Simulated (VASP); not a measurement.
# CoPd3 (Pm-3m) in VASP: single point with r2SCAN

Aim: the single point of CoPd3 with r2SCAN.

Everything below comes from runs of VASP 6.6.1. Logs are shortened: lines on timing, memory, paths and dates and some standing lists are left out, and cuts for length are marked.

### Step 1. The cell of the first run

It takes space group Pm-3m (No. 221, cubic). The conventional cell has a = 3.850 Å, b = 3.850 Å, c = 3.850 Å, α = 90.00°, β = 90.00°, γ = 90.00°. Co (site symmetry m-3m) has 12 Pd at 2.72 Å within 3.6 Å. Pd (site symmetry 4/mmm) has 4 Co at 2.72 Å and 8 Pd at 2.72 Å within 3.6 Å.

### Step 2. Single point, r2SCAN, collinear spin, ferromagnetic start

POSCAR

```
CoPd3
1.0
    3.8503750000      0.0000000000      0.0000000000
    0.0000000000      3.8503750000      0.0000000000
    0.0000000000      0.0000000000      3.8503750000
Co Pd
1 3
Direct
    0.0000000000      0.0000000000      0.0000000000
    0.0000000000      0.5000000000      0.5000000000
    0.5000000000      0.0000000000      0.5000000000
    0.5000000000      0.5000000000      0.0000000000
```

INCAR.step1

```
SYSTEM = CoPd3
ALGO = Normal ; EDIFF = 1E-5
ENCUT = 760 ; GGA = PE
GGA_COMPAT = .FALSE. ; ISMEAR = -1
ISPIN = 2 ; LASPH = .TRUE.
LCHARG = .FALSE. ; LMAXMIX = 4
LREAL = .FALSE. ; LWAVE = .TRUE.
MAGMOM = 3.2 0 0 0 ; NBANDS = 48
NELM = 200 ; PREC = Accurate
SIGMA = 0.15
```

INCAR.step2

```
SYSTEM = CoPd3
ALGO = Normal ; EDIFF = 1E-6
ENCUT = 760 ; GGA_COMPAT = .FALSE.
ISIF = 2 ; ISMEAR = -1
ISPIN = 2 ; ISTART = 1
LASPH = .TRUE. ; LCHARG = .FALSE.
LMAXMIX = 4 ; LMIXTAU = .TRUE.
LORBIT = 11 ; LREAL = .FALSE.
LWAVE = .FALSE. ; MAGMOM = 3.2 0 0 0
METAGGA = R2SCAN ; NBANDS = 48
NELM = 200 ; PREC = Accurate
SIGMA = 0.15
```

KPOINTS

```
k-points
0
G
  2 2 2
  0 0 0
```

Potentials or basis: VASP PAW PBE potentials, release 64 (Co_sv, Pd_sv_GW).

Launch:

```sh
> cat potpaw_PBE.64/Co_sv/POTCAR potpaw_PBE.64/Pd_sv_GW/POTCAR > POTCAR
> cp INCAR.step1 INCAR
> mpirun -np 1 vasp_std > vasp.out
> cp INCAR.step2 INCAR
> mpirun -np 1 vasp_std > vasp.out
```

OUTCAR:

```text
SYSTEM = CoPd3
   EDIFF = 1E-6
   ENCUT = 760
   ISIF = 2
   ISMEAR = -1
   ISPIN = 2
   ISTART = 1
   LASPH = .TRUE.
   LORBIT = 11
   LREAL = .FALSE.
   METAGGA = R2SCAN
   NELM = 200
   PREC = Accurate

 ion  position               nearest neighbor table
   1  0.000  0.000  0.000-
   2  0.000  0.500  0.500-
   3  0.500  0.000  0.500-
   4  0.500  0.500  0.000-

  LATTYP: Found a simple cubic cell.
 ALAT       =     3.8503750000

  Lattice vectors:

 A1 = (   3.8503750000,   0.0000000000,   0.0000000000)
 A2 = (   0.0000000000,   3.8503750000,   0.0000000000)
 A3 = (   0.0000000000,   0.0000000000,   3.8503750000)

Analysis of symmetry for initial positions (statically):
=====================================================================
 Subroutine PRICEL returns:
 Original cell was already a primitive cell.

 Routine SETGRP: Setting up the symmetry group for a
 simple cubic supercell.

 Subroutine GETGRP returns: Found 48 space group operations
 (whereof 48 operations were pure point group operations)
 out of a pool of 48 trial point group operations.

The static configuration has the point symmetry O_h .

Analysis of symmetry for dynamics (positions and initial velocities):
=====================================================================
 Subroutine PRICEL returns:
 Original cell was already a primitive cell.

 Routine SETGRP: Setting up the symmetry group for a
 simple cubic supercell.

 Subroutine GETGRP returns: Found 48 space group operations
 (whereof 48 operations were pure point group operations)
 out of a pool of 48 trial point group operations.

The dynamic configuration has the point symmetry O_h .

Analysis of structural, dynamic, and magnetic symmetry:
=====================================================================
 Subroutine PRICEL returns:
 Original cell was already a primitive cell.

 Routine SETGRP: Setting up the symmetry group for a
 simple cubic supercell.

 Subroutine GETGRP returns: Found 48 space group operations
 (whereof 48 operations were pure point group operations)
 out of a pool of 48 trial point group operations.

The overall configuration has the point symmetry O_h .

 Subroutine INISYM returns: Found 48 space group operations
 (whereof 48 operations are pure point group operations),
 and found     1 'primitive' translations
[... 103 lines left out ...]
   METAGGA = R2SCAN    functional components
   LHFCALC =     F    Hartree Fock is set to
   AEXX    =    0.0000 exact exchange contribution
   IVDW    =     0    specifies the selected vdW correction
   LEPSILON=     F    determine dielectric tensor
   LRPA    =     F    only Hartree local field effects (RPA)
 spin polarized calculation
  energy-cutoff  :      760.00
  volume of cell :       57.08
 maximum number of plane-waves:      2800
 NGX is ok and might be reduce to    36
   NGX = 17   NGY = 17   NGZ = 17

 number of electron      71.0000045 magnetization       2.6409201

 Free energy of the ion-electron system (eV)
  ---------------------------------------------------
  ext. energy  EPLUGINS =         0.00000000
  ---------------------------------------------------
  free energy    TOTEN  =       -77.60524518 eV

  energy without entropy =      -77.26688157  energy(sigma->0) =      -77.43606337

 E-fermi :   9.1826     XC(G=0): -14.2897

 val. band max:        9.0264666169   @ k =   0.5000   0.5000   0.5000
 cond. band min:       9.2277208053   @ k =   0.5000   0.5000   0.5000
 fundamental gap:      0.2012541884
 Fermi energy:         9.1826299454

 spin component 1

 k-point     1 :       0.0000    0.0000    0.0000
  band No.  band energies     occupation
      1     -91.4566      1.00000
      2     -77.8533      1.00000
      3     -77.7855      1.00000
      4     -77.7855      1.00000
      5     -53.3196      1.00000
      6     -53.3196      1.00000
[... 189 lines left out ...]
     46      26.5899      0.00000
     47      26.5899      0.00000
 Fermi energy:         9.1826299454

 spin component 2

 k-point     1 :       0.0000    0.0000    0.0000
  band No.  band energies     occupation
      1     -88.0079      1.00000
      2     -77.5646      1.00000
      3     -77.4959      1.00000
      4     -77.4959      1.00000
      5     -49.9706      1.00000
      6     -49.9686      1.00000
[... 189 lines left out ...]
     46      26.3588      0.00000
     47      26.3589      0.00000
 [bands above 47 left out]

------------------------ aborting loop because EDIFF is reached ----------------------------------------

  FORCE on cell =-STRESS in cart. coord.  units (eV):
  Direction    XX          YY          ZZ          XY          YZ          ZX
  --------------------------------------------------------------------------------------
  -------------------------------------------------------------------------------------
  Total        0.5388144      0.5388144      0.5388144     -0.0000000     -0.0000000     -0.0000000
  in kB       15.1230950     15.1230950     15.1230950     -0.0000000     -0.0000000     -0.0000000
  external PRESSURE =      15.1230950 kB  Pullay stress =       0.0000000 kB

 VOLUME and BASIS-vectors are now :
 -----------------------------------------------------------------------------
  energy-cutoff  :      760.00
  volume of cell :       57.08
      direct lattice vectors                 reciprocal lattice vectors
     3.850375000  0.000000000  0.000000000     0.259714963  0.000000000  0.000000000
     0.000000000  3.850375000  0.000000000     0.000000000  0.259714963  0.000000000
     0.000000000  0.000000000  3.850375000     0.000000000  0.000000000  0.259714963

 POSITION                                       TOTAL-FORCE (eV/Angst)
 -----------------------------------------------------------------------------------
      0.00000      0.00000      0.00000         0.000000      0.000000      0.000000
      0.00000      1.92519      1.92519         0.000000      0.000000      0.000000
      1.92519      0.00000      1.92519         0.000000      0.000000      0.000000
      1.92519      1.92519      0.00000         0.000000      0.000000      0.000000
 -----------------------------------------------------------------------------------
    total drift:                                0.000000      0.000000      0.000000

  FREE ENERGIE OF THE ION-ELECTRON SYSTEM (eV)
  ---------------------------------------------------
  free  energy   TOTEN  =       -77.6052451793 eV

  energy  without entropy=      -77.2668815683  energy(sigma->0) =      -77.43606337

 total charge

# of ion       s       p       d       f       tot
--------------------------------------------------
    1        2.204   6.069   6.678   0.000  14.952
    2        2.163   6.074   7.492   0.012  15.741
    3        2.163   6.074   7.492   0.012  15.741
    4        2.163   6.074   7.492   0.012  15.741
--------------------------------------------------
tot          8.694  24.291  29.156   0.035  62.175

 magnetization (x)

# of ion       s       p       d       f       tot
--------------------------------------------------
    1        0.004  -0.000   2.073   0.000   2.077
    2       -0.006  -0.017   0.269  -0.000   0.247
    3       -0.006  -0.017   0.269  -0.000   0.247
    4       -0.006  -0.017   0.269  -0.000   0.247
--------------------------------------------------
tot         -0.013  -0.051   2.882  -0.001   2.817
```

OUTCAR.step1:

```text
SYSTEM = CoPd3
   EDIFF = 1E-5
   ENCUT = 760
   GGA = PE
   ISMEAR = -1
   ISPIN = 2
[... 626 lines left out ...]
      0.00000      1.92519      1.92519         0.000000      0.000000      0.000000
      1.92519      0.00000      1.92519         0.000000      0.000000      0.000000
      1.92519      1.92519      0.00000         0.000000      0.000000      0.000000
 -----------------------------------------------------------------------------------
    total drift:                                0.000000      0.000000      0.000000

  FREE ENERGIE OF THE ION-ELECTRON SYSTEM (eV)
  ---------------------------------------------------
  free  energy   TOTEN  =       -18.2170014690 eV

  energy  without entropy=      -17.7546299527  energy(sigma->0) =      -17.98581571
```

Wall time 2.6 min (1 thread of Intel Xeon 6975P-C (Granite Rapids), shared host); peak memory 0.27 GiB.

Results:

| Property | Result |
| --- | --- |
| Free energy | -77.6052 eV |
| Pressure | 1.5 GPa |
| Net moment | 2.64 μB per cell |
| Site moments | Co +2.08; Pd +0.25 μB |
| Valence electrons inside the program's atomic spheres | Co 14.95; Pd 15.74 |

Caveat: the k points lie up to 0.82 Å⁻¹ apart, too coarse for converged energies, forces and pressures; the PAW data sets were made with another functional, which shifts forces and pressure a little.
